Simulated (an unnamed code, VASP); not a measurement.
# MnAs: VASP beside the unnamed code, part 2 of 2

Aim: how closely do two programs agree when they are given the same cell, functional and k mesh?  The cell comes out of the VASP series on this material, whose earlier steps may have relaxed, scaled or displaced it; both programs get it as it stands.

VASP 6.6.1 and the unnamed code.

So far: The structure; the unnamed code: relaxation of cell and atoms, PBEsol.

## 3. VASP: relaxation of cell and atoms, PBEsol

Level of this step: PBEsol, spin-polarised from a ferromagnetic start; plane waves and PAW (As, Mn_pv) (VASP).

The same cell, functional, mesh and smearing now go to VASP, with its own data sets and cutoff.

Lines of VASP's logs that name or quote its potential files are left out.

INCAR

```
SYSTEM = MnAs
PREC = Accurate
ENCUT = 450
EDIFF = 1E-06
NELM = 100
ISMEAR = 0
SIGMA = 0.03
LREAL = .FALSE.
ALGO = Normal
GGA = PS
ISPIN = 2
MAGMOM = 0 0 4 4
LMAXMIX = 4
LORBIT = 11
LWAVE = .FALSE.
LCHARG = .FALSE.
KPAR = 4
IBRION = 2
NSW = 50
ISIF = 3
EDIFFG = -0.01
```

POSCAR

```
MnAs
1.0
    3.5855992892      0.0000000000      0.0000000000
   -1.7927996446      3.1052200722      0.0000000000
    0.0000000000      0.0000000000      5.3523322145
As Mn
2 2
Direct
    0.6666666667      0.3333333333      0.7500000000
    0.3333333333      0.6666666667      0.2500000000
    0.0000000000      0.0000000000      0.5000000000
    0.0000000000      0.0000000000      0.0000000000
```

KPOINTS

```
Automatic mesh
0
Gamma
6 6 4
0 0 0
```

Potentials, in the order of the species: As and Mn_pv (PBE family, release 64).

Command:

```
> mpirun -np 4 vasp_std
```

Numbers of over 12 decimals in the logs are rounded to 6 here.

The log of the run:

```text
[banner, memory and clock lines left out]
running    4 mpi-ranks, on    1 nodes
 distrk:  each k-point on    1 cores,    4 groups
 distr:  one band on    1 cores,    1 groups

 POSCAR found type information on POSCAR AsMn
 POSCAR found :  2 types and       4 ions
|                                                                             |
|               ----> ADVICE to this user running VASP <----                  |
|                                                                             |
|     You enforced a specific xc type in the INCAR file but a different       |
|     [... a line on the potential file left out ...]
|     I HOPE YOU KNOW WHAT YOU ARE DOING!                                     |
|                                                                             |

 LDA part: xc-table for (Slater+PW92), standard interpolation
 POSCAR, INCAR and KPOINTS ok, starting setup
 FFT: planning ... GRIDC
 FFT: planning ... GRID_SOFT
 FFT: planning ... GRID
 WAVECAR not read
 entering main loop
       N       E                     dE             d eps       ncg     rms          rms(c)
DAV:   1     0.329267328942E+03    0.32927E+03   -0.18639E+04  2312   0.139E+03
DAV:   2    -0.137538913579E+02   -0.34302E+03   -0.32882E+03  2218   0.403E+02
DAV:   3    -0.325832634182E+02   -0.18829E+02   -0.18371E+02  2494   0.103E+02
DAV:   4    -0.329489939367E+02   -0.36573E+00   -0.36464E+00  2402   0.138E+01
DAV:   5    -0.329538158600E+02   -0.48219E-02   -0.48212E-02  2432   0.180E+00    0.217E+01
DAV:   6    -0.331989182267E+02   -0.24510E+00   -0.32094E+01  2294   0.607E+01    0.184E+01
DAV:   7    -0.305675464656E+02    0.26314E+01   -0.13976E+01  2260   0.424E+01    0.603E+00
DAV:   8    -0.305319101581E+02    0.35636E-01   -0.90087E-01  2316   0.631E+00    0.266E+00
DAV:   9    -0.305144551137E+02    0.17455E-01   -0.10689E-01  2310   0.287E+00    0.105E+00
DAV:  10    -0.305145417058E+02   -0.86592E-04   -0.95338E-03  2326   0.726E-01    0.402E-01
DAV:  11    -0.305148001259E+02   -0.25842E-03   -0.16914E-03  2350   0.351E-01    0.126E-01
DAV:  12    -0.305148178013E+02   -0.17675E-04   -0.34063E-04  2506   0.153E-01    0.542E-02
DAV:  13    -0.305148142976E+02    0.35036E-05   -0.31142E-05  2296   0.387E-02    0.278E-02
DAV:  14    -0.305148170605E+02   -0.27628E-05   -0.15441E-05  2312   0.333E-02    0.692E-03
DAV:  15    -0.305148166675E+02    0.39301E-06   -0.98784E-07  1354   0.649E-03
   1 F= -.30514817E+02 E0= -.30514692E+02  d E =-.305148E+02  mag=     5.1240
 curvature:   0.00 expect dE= 0.000E+00 dE for cont linesearch  0.000E+00
 trial: gam= 0.00000 g(F)=  0.307E-49 g(S)=  0.207E-03 ort = 0.000E+00 (trialstep = 0.100E+01)
 search vector abs. value=  0.207E-03
 bond charge predicted
       N       E                     dE             d eps       ncg     rms          rms(c)
DAV:   1    -0.305200213082E+02   -0.52042E-02   -0.64068E-02  2262   0.302E+00    0.692E-01
DAV:   2    -0.305200720810E+02   -0.50773E-04   -0.53390E-02  2282   0.268E+00    0.792E-01
DAV:   3    -0.305149763365E+02    0.50957E-02   -0.13197E-02  2282   0.137E+00    0.113E-01
DAV:   4    -0.305148991789E+02    0.77158E-04   -0.59678E-04  2250   0.117E-01    0.720E-02
DAV:   5    -0.305148438861E+02    0.55293E-04   -0.18165E-04  2396   0.129E-01    0.173E-02
DAV:   6    -0.305148434993E+02    0.38680E-06   -0.65444E-06  2228   0.223E-02
   2 F= -.30514843E+02 E0= -.30514700E+02  d E =-.268318E-04  mag=     5.1216
 trial-energy change:   -0.000027  1 .order   -0.000012   -0.000207    0.000184
 step:   0.5863(harm=  0.5296)  dis= 0.00000  next Energy=   -30.514880 (dE=-0.638E-04)
 bond charge predicted
       N       E                     dE             d eps       ncg     rms          rms(c)
DAV:   1    -0.305157714395E+02   -0.92755E-03   -0.10866E-02  2258   0.125E+00    0.289E-01
DAV:   2    -0.305158022064E+02   -0.30767E-04   -0.94532E-03  2280   0.113E+00    0.330E-01
DAV:   3    -0.305148980709E+02    0.90414E-03   -0.22769E-03  2278   0.568E-01    0.441E-02
DAV:   4    -0.305148864925E+02    0.11578E-04   -0.10718E-04  2260   0.546E-02    0.302E-02
DAV:   5    -0.305148780673E+02    0.84252E-05   -0.35436E-05  2396   0.539E-02    0.696E-03
DAV:   6    -0.305148779170E+02    0.15033E-06   -0.10153E-06  1228   0.768E-03
   3 F= -.30514878E+02 E0= -.30514745E+02  d E =-.612495E-04  mag=     5.1228
 curvature:  -0.26 expect dE=-0.168E-05 dE for cont linesearch -0.793E-08
 trial: gam= 0.04314 g(F)=  0.517E-49 g(S)=  0.643E-05 ort =-0.251E-05 (trialstep = 0.917E+00)
 search vector abs. value=  0.660E-05
 reached required accuracy - stopping structural energy minimisation
```

From OUTCAR (step 3):

```text
ion  position               nearest neighbor table
   1  0.667  0.333  0.750-   3 2.46   4 2.46   3 2.46   4 2.46   3 2.46   4 2.46
   2  0.333  0.667  0.250-   3 2.46   4 2.46   3 2.46   4 2.46   3 2.46   4 2.46
   3  0.000  0.000  0.500-   1 2.46   2 2.46   2 2.46   1 2.46   1 2.46   2 2.46   4 2.68   4 2.68

  LATTYP: Found a hexagonal cell.
 ALAT       =     3.5855992892
 C/A-ratio  =     1.4927301639

 Subroutine GETGRP returns: Found 24 space group operations
 (whereof 12 operations were pure point group operations)

The static configuration has the point symmetry D_3d.
 The point group associated with its full space group is D_6h.

 Found     21 irreducible k-points:

   k-points           NKPTS =     21   k-points in BZ     NKDIM =     21   number of bands    NBANDS=     26

   dimension x,y,z NGX =    28 NGY =   28 NGZ =   40
   dimension x,y,z NGXF=    56 NGYF=   56 NGZF=   80

   ENCUT  =  450.0 eV  33.07 Ry    5.75 a.u.   6.20  6.20  9.26*2*pi/ulx,y,z

   NELECT =      36.0000    total number of electrons

 k-points in reciprocal lattice and weights: Automatic mesh
   0.00000000  0.00000000  0.00000000       0.007
   0.16666667  0.00000000  0.00000000       0.042
   0.33333333  0.00000000  0.00000000       0.042
   0.50000000 -0.00000000  0.00000000       0.021
   0.16666667  0.16666667  0.00000000       0.042
   0.33333333  0.16666667  0.00000000       0.083
   0.33333333  0.33333333  0.00000000       0.014
   0.00000000  0.00000000  0.25000000       0.014
   0.16666667  0.00000000  0.25000000       0.083
[...]
0.33333333  0.16666667  0.50000000       0.083
   0.33333333  0.33333333  0.50000000       0.014

 average (electrostatic) potential at core
       1 -46.6277       2 -46.6277       3 -66.5529       4 -66.5529

 E-fermi :   8.0018

 spin component 1
 k-point     1 :       0.0000    0.0000    0.0000
  band No.  band energies     occupation
    ...
     14       5.1749      1.00000
     15       5.5339      1.00000
     16       5.5339      1.00000
     17       6.6782      1.00000
     18       6.6782      1.00000
     19       8.4280      0.00000
     20       8.7686      0.00000
     21       8.7686      0.00000
     22      10.1373      0.00000
     23      11.6687      0.00000
    ...

 k-point     2 :       0.1667    0.0000    0.0000
  band No.  band energies     occupation
    ...
     15       5.1469      1.00000
     16       5.6855      1.00000
     17       6.5583      1.00000
     18       6.6663      1.00000
     19       7.3950      1.00000
     20       8.2358      0.00000
     21       8.3100      0.00000
     22       9.9952      0.00000
     23      10.5596      0.00000
     24      11.6122      0.00000
    ...

 k-point     3 :       0.3333    0.0000    0.0000
  band No.  band energies     occupation
    ...
     17       6.4082      1.00000
     18       6.4746      1.00000
     19       6.6443      1.00000
     20       7.0100      1.00000
     21       7.7229      1.00000
     22       8.6490      0.00000
     23      10.3614      0.00000
     24      11.9158      0.00000
     25      13.1900      0.00000
     26      14.4173      0.00000

 k-point     4 :       0.5000   -0.0000    0.0000
  band No.  band energies     occupation
    ...
     17       6.2043      1.00000
     18       6.2080      1.00000
     19       6.3405      1.00000
     20       6.6361      1.00000
     21       6.8672      1.00000
     22       8.2558      0.00000
     23       9.9281      0.00000
     24      12.0994      0.00000
     25      13.3533      0.00000
     26      13.3823      0.00000

 k-point     5 :       0.1667    0.1667    0.0000
  band No.  band energies     occupation
    ...
     16       5.9788      1.00000
     17       6.4587      1.00000
     18       6.4879      1.00000
     19       6.6298      1.00000
     20       7.2943      1.00000
     21       8.0391      0.03952
     22       9.9783      0.00000
     23      10.1951      0.00000
     24      10.5188      0.00000
     25      13.9781      0.00000
    ...

 k-point     6 :       0.3333    0.1667    0.0000
  band No.  band energies     occupation
    ...
     17       6.3904      1.00000
     18       6.4489      1.00000
     19       6.4829      1.00000
     20       6.5878      1.00000
     21       7.2781      1.00000
     22       8.8074      0.00000
     23       9.5791      0.00000
     24      10.1532      0.00000
     25      12.6901      0.00000
     26      14.7623      0.00000

  Total        0.0137205      0.0137205     -0.0125124      0.0000000     -0.0000000      0.0000000
  in kB        0.3694413      0.3694413     -0.3369137      0.0000000     -0.0000000      0.0000000
  external PRESSURE =       0.1339896 kB  Pullay stress =       0.0000000 kB

  energy-cutoff  :      450.00
  volume of cell :       59.50
      direct lattice vectors                 reciprocal lattice vectors
     3.584193030  0.000000000  0.000000000     0.279002830  0.161082359 -0.000000000
    -1.792096515  3.104002216 -0.000000000     0.000000000  0.322164718 -0.000000000
     0.000000000  0.000000000  5.348357876    -0.000000000  0.000000000  0.186973277

 POSITION                                       TOTAL-FORCE (eV/Angst)
 -----------------------------------------------------------------------------------
      1.79210      1.03467      4.01127        -0.000000     -0.000000      0.000000
     -0.00000      2.06933      1.33709         0.000000      0.000000      0.000000
     -1.79210      3.10400      2.67418         0.000000      0.000000      0.000000
      0.00000      0.00000      5.34836        -0.000000      0.000000      0.000000
 -----------------------------------------------------------------------------------
    total drift:                               -0.000000      0.000000      0.000000

  FREE ENERGIE OF THE ION-ELECTRON SYSTEM (eV)
  ---------------------------------------------------
  free  energy   TOTEN  =       -30.5148779170 eV

  energy  without entropy=      -30.5146121347  energy(sigma->0) =      -30.51474503

 reached required accuracy - stopping structural energy minimisation

 total charge
# of ion       s       p       d       tot
------------------------------------------
    1        1.212   1.561   0.077   2.850
    2        1.212   1.561   0.077   2.850
    3        0.312   6.306   5.181  11.800
    4        0.312   6.306   5.181  11.800
--------------------------------------------------
tot          3.049  15.735  10.515  29.299

 magnetization (x)
# of ion       s       p       d       tot
------------------------------------------
    1       -0.002  -0.094   0.008  -0.088
    2       -0.002  -0.094   0.008  -0.088
    3        0.028   0.026   2.538   2.592
    4        0.028   0.026   2.538   2.592
--------------------------------------------------
tot          0.052  -0.136   5.091   5.007

[... 6 further parts left out ...]
```

CONTCAR:

```
MnAs
   1.00000000000000
     3.5841930299322042    0.0000000000000000    0.0000000000000000
    -1.7920965149661021    3.1040022159498264   -0.0000000000000000
     0.0000000000000000    0.0000000000000000    5.3483578757911543
  As              Mn
     2     2
Direct
     0.6666666667000030    0.3333333332999970    0.7500000000000000
     0.3333333332999970    0.6666666667000030    0.2500000000000000
     0.0000000000000000    1.0000000000000000    0.5000000000000000
     0.0000000000000000    0.0000000000000000    1.0000000000000000
```

The magnetic state follows from one typed start and may not be the lowest. The k-mesh is coarse for a metal. The run keeps the 24 symmetry operations of its start, so it cannot find a distortion of lower symmetry.

## 4. Comparison

Known differences besides the PAW data sets themselves: both relaxations stop at a tolerance, which leaves soft axes loose, and VASP keeps its plane-wave basis; the data sets hold 60 valence electrons in the unnamed code (default PAW (the set named soft_2) files) and 36 in VASP; the cutoff is 420 eV in the unnamed code and 450 eV in VASP; the unnamed code makes its cores anew for this functional, VASP keeps those of its PBE data sets; VASP leaves aspherical gradient terms in its spheres out (LASPH is not set), the unnamed code keeps them; the unnamed code adds a Pulay correction to the stress that steers its cell, VASP none; site moments are counted in spheres of each program's own size. Total energies have different zeros and are not compared.

The two programs side by side:

```tsv
quantity	unnamed code	VASP	difference
volume (Å³)	59.48	59.50	-0.03 %
edge a after relaxation, in the typed setting (Å)	3.585	3.584	+0.01 %
edge c after relaxation, in the typed setting (Å)	5.345	5.348	-0.06 %
total moment (μB)	5.12	5.12	0.00
moment on Mn3 (μB)	2.52	2.59	-0.08
moment on Mn4 (μB)	2.52	2.59	-0.08
moment on As1 (μB)	-0.07	-0.09	+0.01
moment on As2 (μB)	-0.07	-0.09	+0.01
```

The walks stopped with 0.00 GPa left in the unnamed code and 0.01 GPa in VASP; each walk ends within a tolerance, so the volume difference is uncertain by about these residues over the bulk modulus, most in soft cells.

## 5. Summary of results

| Item | Value |
| --- | --- |
| difference in edge c after relaxation, in the typed setting (relaxation of cell and atoms, PBEsol) | -0.064 % |

The difference in edge c after relaxation, in the typed setting is -0.064 % (relaxation of cell and atoms, PBEsol), within the 1.2 % picked in this series as the mark of a large difference, as far as the stopping tolerances let one tell. How closely two codes agree says nothing of how well the functional describes the real material.

[Lines on the potential files, build, host, timing and source positions are cut from VASP's logs without a mark.]

[Logs are printed without paths, hosts, clocks, repeated set-up lines and the standing remarks that a program may print on its own settings, such as how far it seeks lower states.]

[Hosts, paths, dates, database ids (printed as entryN), source tags and the programs' standing remarks are cut or masked in the printed files.]
